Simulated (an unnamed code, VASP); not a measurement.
# Polar-optical electron mobility of zinc-blende CdS at 300 K

A full solution of the Boltzmann equation gives me a ceiling for the electron mobility of cubic CdS at room temperature. Such a ceiling tells whether a poor sample is worth purifying. Before I use it I want the same quantity by hand, and I want to know whether the simple low-temperature formula may be used at 300 K.

## The scattering rate

I take one spherical parabolic band at Γ, few enough electrons that they neither fill states nor screen, and LO phonons of a single energy ħω. The phonons that matter have wavelengths much longer than the cell, so the Fröhlich coupling applies. With k₀ = (2mω/ħ)^{1/2}, the wavenumber of an electron of energy ħω, it reads

|M_q|² = 4πα(ħω)² / (V k₀ q²)

The golden rule for absorption, with c the cosine between **k** and **q**, is

S₊ = (2π/ħ) N · V/(4π²) ∫ q² dq ∫ dc |M_q|² δ[ħ²(q² + 2kqc − k₀²)/2m]

The integral over c gives m/(ħ²kq). Since mω/ħ = k₀²/2, what remains is

S₊ = αωN (k₀/k) ∫ dq/q

The limits are q = k′ ± k, with k′² = k² + k₀². The logarithm is 2 ln[(k′ + k)/k₀] = 2 sinh⁻¹(k/k₀). Emission has k′² = k² − k₀², limits k ± k′, and N + 1 in place of N. With x = E/ħω the total is

S = 2αω x^{−1/2} [N sinh⁻¹√x + (N + 1) sinh⁻¹√(x − 1)]

where the second term exists only for x > 1. For x ≪ 1 only absorption is left, and sinh⁻¹√x → √x gives

1/τ₀ = 2αωN

## Does this time relax the momentum?

For a weak force the distribution is f₀ plus a part proportional to f₀vτ(E) cos θ, with θ the angle between velocity and force. Detailed balance turns the Boltzmann equation into

S(E) τ(E) = 1 + A₊ τ(E + ħω) + A₋ τ(E − ħω)

where A± is the rate weighted with (k′/k) times the cosine between **k** and **k′**. That weight equals (k² + k′² − q²)/2k², so the integrals are elementary:

A₊ = αωN x^{−1/2} [(2 + 1/x) sinh⁻¹√x − √(1 + 1/x)]

A₋ = αω(N + 1) x^{−1/2} [(2 − 1/x) sinh⁻¹√(x − 1) − √(1 − 1/x)]

with A₋ = 0 for x < 1. For small x, A₊/S₊ tends to 2/3: absorption alone leaves the electron two thirds of its forward momentum on average. The re-emission that follows keeps only a fraction 2x/3 of what is left, so the pair of events destroys the direction. Re-emission is fast compared with absorption if e^{ħω/k_BT}√x ≫ 1, which holds at low temperature. Then τ = τ₀.

The mobility is e/m times the average of τ with weight E^{3/2}e^{−E/k_BT}. A constant τ₀ passes through the average:

μ = eτ₀/m ∝ (e^{ħω/k_BT} − 1)/(αωm)

## Numbers

The band and the lattice response come from different levels of theory. Starting structures of one or more of the runs came from the Crystallography Open Database.

| quantity | symbol | value | unit | origin |
| --- | --- | --- | --- | --- |
| temperature | T | 300 | K | chosen condition |
| first path point along Γ-L | k_1 | 0.1037 | 1/Å | computed [1] |
| conduction band there, above its minimum at Γ | E(k_1) | 0.2074 | eV | computed [1] |
| the same at twice the distance | E(2k_1) | 0.6619 | eV | computed [1] |
| fundamental gap on the path (context) | E_g | 2.50 | eV | computed [1] |
| high-frequency dielectric constant | ε_∞ | 5.495 | – | computed [2] |
| static dielectric constant | ε_s | 9.087 | – | computed [2] |
| LO phonon energy at the zone centre | ħω_LO | 36.36 | meV | computed [2] |

[1] Computed: VASP 6.6.1, plane waves and PAW, Kohn-Sham DFT, r2SCAN-EpsX.

[2] Computed: unnamed code, DFT r2SCAN, scalar-relativistic, plane waves, PAW.

Constants: ħ^2/2m_0 = 3.81 eV Å²; Ry = 13.606 eV; k_B = 8.6173×10⁻⁵ eV/K; ħ = 6.5821×10⁻¹⁶ eV s; m_0 = 9.1094×10⁻³¹ kg; e = 1.6022×10⁻¹⁹ C; k_B = 1.3806×10⁻²³ J/K; h = 6.6261×10⁻³⁴ J s; h = 4.1357×10⁻¹⁵ eV s.

The first path points are too far from Γ for a parabola, so I fit E(1 + α_np E) = ħ²k²/2m to two of them and keep only the band-edge mass:

α_np = (4 × 0.2074 − 0.6619)/(0.6619² − 4 × 0.2074²) = 0.1677/0.2661 = 0.63 eV⁻¹

m/m₀ = 3.81 × 0.1037² / [0.2074 × (1 + 0.63 × 0.2074)] = 0.04097/0.2345 = 0.175

Only the lattice part of the screening couples:

1/ε* = 1/ε_∞ − 1/ε_s = 1/5.495 − 1/9.087 = 0.07194

α = (1/ε*) [(m/m₀) Ry/ħω]^{1/2} = 0.07194 × (0.175 × 13.606 eV / 0.03636 eV)^{1/2} = 0.582

This is below one, so a golden-rule treatment is reasonable. The phonons at 300 K:

β = ħω/k_BT = 0.03636 / (8.6173×10⁻⁵ × 300) = 1.406

N = 1/(e^{1.406} − 1) = 0.3247

ω = 0.03636 eV / (6.5821×10⁻¹⁶ eV s) = 5.524×10¹³ s⁻¹

Time and mobility follow:

τ₀ = 1/(2 × 0.582 × 5.524×10¹³ s⁻¹ × 0.3247) = 47.9 fs

μ = (1.6022×10⁻¹⁹ C × 47.9×10⁻¹⁵ s)/(0.175 × 9.1094×10⁻³¹ kg) × 10⁴ cm²/m² = 481 cm²/(V s)

## Were the assumptions met?

The share of carriers above the emission threshold is the integral of (2/√π)√y e^{−y} from β upward. By parts,

f_> = erfc(√β) + 2(β/π)^{1/2} e^{−β} = erfc(√1.406) + 0.3280 = 0.42

So E ≪ ħω is not met. The current weights the fast carriers more strongly still: its mean energy is 5k_BT/2, which lies above ħω.

I also check that an electron can be treated as a particle between collisions:

ℓ = (8k_BT/πm)^{1/2} τ₀ = (6.616×10¹⁰ m²/s²)^{1/2} × 47.9×10⁻¹⁵ s = 12.3 nm

λ_T = h/(2πmk_BT)^{1/2} = 6.6261×10⁻³⁴ / (1.383×10⁻⁵³ × 300)^{1/2} m = 10.3 nm

At the mean speed, wavenumber times free path is 4ℓ/λ_T, about 5. The Boltzmann picture is usable, without much to spare.

## Against the iterated solution

The fuller calculation solves the equation for τ(E) above. Each starting energy between 0 and ħω has its own ladder E + nħω. One begins with τ = 1/S on every rung, inserts it on the right-hand side, and repeats until τ stands still, with enough rungs that another changes nothing. The average with weight E^{3/2}e^{−E/k_BT} then gives the mobility. This is Rode's method.

Simple form and iterated solution against temperature (linearised Boltzmann equation for the same parabolic band, solved numerically with in-scattering on the ladder of energies E + nħω (Rode's method)):

| T (K) | ħω/k_BT | simple (cm²/(V s)) | iterated (cm²/(V s)) |
| --- | --- | --- | --- |
| 180 | 2.34 | 1470 | 1430 |
| 300 | 1.41 | 482 | 460 |
| 480 | 0.879 | 220 | 253 |

| quantity | estimate | reference | unit | estimate less reference |
| --- | --- | --- | --- | --- |
| polar-optical mobility | 481 | 460 (a) | cm²/(V s) | +21 (+4.6 %) |

(a) Linearised Boltzmann equation for the same parabolic band, solved numerically with in-scattering on the ladder of energies E + nħω (Rode's method), non-degenerate carriers.

The 482 in the temperature table is the same simple estimate as my 481, apart from rounding on the way. The simple formula is 4.6 % too high at 300 K, good enough for an estimate, but not because its assumption holds. Emission above the threshold shortens the true time. The fall of the absorption rate with energy, and the momentum returned by forward scattering, lengthen it. At 300 K these nearly cancel, with emission slightly ahead. The table shows the balance tipping: at 480 K the simple value lies below the iterated one by 33 cm²/(V s), about 13 %. I would not carry the formula to higher temperatures on the strength of its success here.

Both values use the same parabolic band, phonon energy and coupling, so their agreement says nothing about those inputs, whose doubts are larger than the miss. At fixed dielectric constants α ∝ m^{1/2}, hence μ ∝ m^{−3/2}; the extrapolated mass is good to some five to ten per cent, which puts roughly 8 to 15 % on the mobility. The computed ε_∞ is somewhat too large, because the semilocal functional behind it makes the gap too small: roughly 1.5 eV, against 2.50 eV in the band calculation. If ε_∞ were five per cent lower with the lattice part ε_s − ε_∞ unchanged, 1/ε* would rise by 8 to 9 % and, at fixed phonon energy, the mobility would fall by about 8 %.

For cubic CdS at 300 K I therefore take a polar-optical ceiling of 460 cm²/(V s), uncertain by some tens of per cent at worst from these inputs. A real crystal should lie below the true ceiling, because acoustic, piezoelectric and impurity scattering add to the rate; at low temperature they dominate, and the steep rise of the polar-optical value on cooling will not be seen.

Wall times in the study that this comes from, which may hold more runs than are used here (CdS, 2 atoms), on shared hosts:

| program | run | level | k-mesh | cutoff | hardware | wall time |
| --- | --- | --- | --- | --- | --- | --- |
| VASP | relaxation of atoms | LDA | 6×6×6 | 350 eV | 4 MPI ranks of Intel Xeon 6975P-C (Granite Rapids) | not given |
| VASP | SCF and bands | – | 4×4×4 | 357 eV | 4 MPI ranks of Intel Xeon 6975P-C (Granite Rapids) | not given |
| unnamed code | cell relaxation | r2SCAN | 8×8×8 | 500 eV | 4 threads of Arm Neoverse V1 | 11 s |
| unnamed code | DFPT phonons | r2SCAN | 8×8×8 | 500 eV | 4 threads of Arm Neoverse V1 | 61 s |
